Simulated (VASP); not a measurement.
# MoPbO3 (Pm-3m) in VASP: notebook, part 2 of 2

VASP 6.6.1. The steps go on from the part before.

## (4) Single point, PBEsol

File INCAR:

```
PREC = Accurate
ENCUT = 520
EDIFF = 1E-7
ISMEAR = 1
SIGMA = 0.1
LREAL = F
LASPH = T
NELM = 60
ALGO = Normal
ISIF = 2
LWAVE = F
LCHARG = F
GGA = PS
NBANDS = 31
```

File KPOINTS:

```
Automatic mesh
0
Gamma
  5 5 5
  0.5 0.5 0.5
```

File POSCAR:

```
MoPbO3
1.0
    4.1075460000      0.0000000000      0.0000000000
    0.0000000000      4.1075460000      0.0000000000
    0.0000000000      0.0000000000      4.1075460000
Mo Pb O
1 1 3
Direct
    0.5000000000      0.5000000000      0.5000000000
    0.0000000000      0.0000000000      0.0000000000
    0.5000000000      0.5000000000      0.0000000000
    0.5000000000      0.0000000000      0.5000000000
    0.0000000000      0.5000000000      0.5000000000
```

Potentials or basis: VASP PAW PBE potentials, release 64 (Mo_sv, Pb_d, O).

The run is started by

```bash
> cat potpaw_PBE.64/Mo_sv/POTCAR potpaw_PBE.64/Pb_d/POTCAR potpaw_PBE.64/O/POTCAR > POTCAR
> mpirun -np 1 vasp_std > vasp.out
```

OUTCAR:

```text
PREC = Accurate
   ENCUT = 520
   EDIFF = 1E-7
   ISMEAR = 1
   LREAL = F
   LASPH = T
   NELM = 60
   ISIF = 2
   GGA = PS

 ion  position               nearest neighbor table
   1  0.500  0.500  0.500-   3 2.05   4 2.05   5 2.05   3 2.05   4 2.05   5 2.05   2 3.56   2 3.56
                             2 3.56   2 3.56   2 3.56   2 3.56   2 3.56   2 3.56
   2  0.000  0.000  0.000-   3 2.90   4 2.90   5 2.90   4 2.90   5 2.90   3 2.90   5 2.90   5 2.90
                             3 2.90   4 2.90   4 2.90   3 2.90   1 3.56   1 3.56   1 3.56   1 3.56
   3  0.500  0.500  0.000-   1 2.05   1 2.05   2 2.90   2 2.90   2 2.90   2 2.90
   4  0.500  0.000  0.500-   1 2.05   1 2.05   2 2.90   2 2.90   2 2.90   2 2.90
   5  0.000  0.500  0.500-   1 2.05   1 2.05   2 2.90   2 2.90   2 2.90   2 2.90

  LATTYP: Found a simple cubic cell.
 ALAT       =     4.1075460000

  Lattice vectors:

 A1 = (   4.1075460000,   0.0000000000,   0.0000000000)
 A2 = (   0.0000000000,   4.1075460000,   0.0000000000)
 A3 = (   0.0000000000,   0.0000000000,   4.1075460000)

Analysis of symmetry for initial positions (statically):
=====================================================================
[... 167 lines left out ...]
 cond. band min:       8.0031380675   @ k =   0.3000   0.1000   0.1000
 fundamental gap:      0.1168083076
 Fermi energy:         7.9598356098

 k-point     1 :       0.1000    0.1000    0.1000
  band No.  band energies     occupation
      1     -54.6993      2.00000
      2     -28.8105      2.00000
      3     -28.8104      2.00000
      4     -28.8104      2.00000
      5     -11.8905      2.00000
      6     -11.2286      2.00000
[... 329 lines left out ...]
     30      14.2487      0.00000
     31      15.6505      0.00000

------------------------ aborting loop because EDIFF is reached ----------------------------------------

  FORCE on cell =-STRESS in cart. coord.  units (eV):
  Direction    XX          YY          ZZ          XY          YZ          ZX
  --------------------------------------------------------------------------------------
  -------------------------------------------------------------------------------------
  Total       -6.8941185     -6.8941185     -6.8941185      0.0000000     -0.0000000      0.0000000
  in kB     -159.3830086   -159.3830086   -159.3830086      0.0000000     -0.0000000      0.0000000
  external PRESSURE =    -159.3830086 kB  Pullay stress =       0.0000000 kB

 VOLUME and BASIS-vectors are now :
 -----------------------------------------------------------------------------
  energy-cutoff  :      520.00
  volume of cell :       69.30
      direct lattice vectors                 reciprocal lattice vectors
     4.107546000  0.000000000  0.000000000     0.243454364  0.000000000  0.000000000
     0.000000000  4.107546000  0.000000000     0.000000000  0.243454364  0.000000000
     0.000000000  0.000000000  4.107546000     0.000000000  0.000000000  0.243454364

 POSITION                                       TOTAL-FORCE (eV/Angst)
 -----------------------------------------------------------------------------------
      2.05377      2.05377      2.05377         0.000000      0.000000      0.000000
      0.00000      0.00000      0.00000         0.000000      0.000000      0.000000
      2.05377      2.05377      0.00000         0.000000      0.000000      0.000000
      2.05377      0.00000      2.05377         0.000000      0.000000      0.000000
      0.00000      2.05377      2.05377         0.000000      0.000000      0.000000
 -----------------------------------------------------------------------------------
    total drift:                                0.000000     -0.000000     -0.000000

  FREE ENERGIE OF THE ION-ELECTRON SYSTEM (eV)
  ---------------------------------------------------
  free  energy   TOTEN  =       -38.9860410798 eV

  energy  without entropy=      -38.9835306966  energy(sigma->0) =      -38.98520429
```

OSZICAR:

```text
N       E                     dE             d eps       ncg     rms          rms(c)
DAV:   1     0.545020545020E+03    0.54502E+03   -0.24741E+04   636   0.171E+03
DAV:   2     0.750126424327E+01   -0.53752E+03   -0.50221E+03   697   0.488E+02
DAV:   3    -0.442635635235E+02   -0.51765E+02   -0.49812E+02   757   0.157E+02
DAV:   4    -0.459944492748E+02   -0.17309E+01   -0.17152E+01   720   0.299E+01
DAV:   5    -0.460501189787E+02   -0.55670E-01   -0.55652E-01   808   0.569E+00    0.331E+01
DAV:   6    -0.404027138100E+02    0.56474E+01   -0.37649E+01   652   0.386E+01    0.109E+01
DAV:   7    -0.391527085077E+02    0.12500E+01   -0.74978E+00   656   0.176E+01    0.960E+00
DAV:   8    -0.389847140058E+02    0.16799E+00   -0.67236E-01   798   0.687E+00    0.880E-01
DAV:   9    -0.389866196535E+02   -0.19056E-02   -0.42661E-02   800   0.127E+00    0.246E-01
DAV:  10    -0.389859423487E+02    0.67730E-03   -0.63872E-03   749   0.113E+00    0.184E-01
DAV:  11    -0.389860213524E+02   -0.79004E-04   -0.52647E-04   828   0.197E-01    0.564E-02
DAV:  12    -0.389860406332E+02   -0.19281E-04   -0.11537E-04   788   0.767E-02    0.159E-02
DAV:  13    -0.389860412330E+02   -0.59978E-06   -0.99683E-06   834   0.414E-02    0.331E-03
DAV:  14    -0.389860413176E+02   -0.84572E-07   -0.12911E-06   880   0.782E-03    0.404E-03
DAV:  15    -0.389860410556E+02    0.26199E-06   -0.41222E-07   607   0.753E-03    0.342E-04
DAV:  16    -0.389860410798E+02   -0.24211E-07   -0.51929E-08   450   0.147E-03
   1 F= -.38986041E+02 E0= -.38985204E+02  d E =-.251038E-02
```

stdout:

```text
POSCAR found type information on POSCAR MoPbO
 POSCAR found :  3 types and       5 ions
 scaLAPACK will be used
 -----------------------------------------------------------------------------
|                                                                             |
|                                                                             |
|     You enforced a specific xc type in the INCAR file but a different       |
|     I HOPE YOU KNOW WHAT YOU ARE DOING!                                     |
|                                                                             |
 -----------------------------------------------------------------------------

 LDA part: xc-table for (Slater+PW92), standard interpolation
 POSCAR, INCAR and KPOINTS ok, starting setup
 FFT: planning ... GRIDC
 FFT: planning ... GRID_SOFT
 FFT: planning ... GRID
 WAVECAR not read
 entering main loop
```

Wall time 36 s (1 thread of AMD EPYC 7R13, shared host); peak memory 0.15 GiB.

What came out:

* Free energy: -38.9860 eV
* Pressure: -15.9 GPa
* Band gap on the k mesh: zero (bands 23 and 24 overlap by 2.22 eV)

Levels at points of the mesh, in eV from the Fermi level:
```tsv
k point	band 21	band 22	band 23	band 24	band 25	band 26
(0.50, 0.50, 0.50)	-2.91	-2.91	1.19	1.19	1.19	3.43
```

Caveat: the cell stands under tension; the PAW data sets were made with another functional, which shifts forces and pressure a little; spin-orbit coupling is left out, which moves the levels of the heavy elements.

## (5) The runs side by side

```tsv
level	potentials or basis	gap on the mesh (eV)	pressure (GPa)
LDA	VASP PAW LDA potentials, release 64 (Mo_sv, Pb_d, O)	none	-19.9
BLYP	VASP PAW PBE potentials, release 64 (Mo_sv, Pb_d, O)	none	-3.5
PBEsol	VASP PAW PBE potentials, release 64 (Mo_sv, Pb_d, O)	none	-15.9
```

Alike in all rows: task single point; no spin polarisation; cell as given; k mesh 5 × 5 × 5, shifted; cutoff (eV) 520; smearing methfessel-paxton 0.1 eV.

Caveats: the cell stands under tension; spin-orbit coupling is left out, which moves the levels of the heavy elements; the PAW data sets were made with another functional, which shifts forces and pressure a little (at least some runs).

Absolute energies hang on the potentials; compare differences alone.
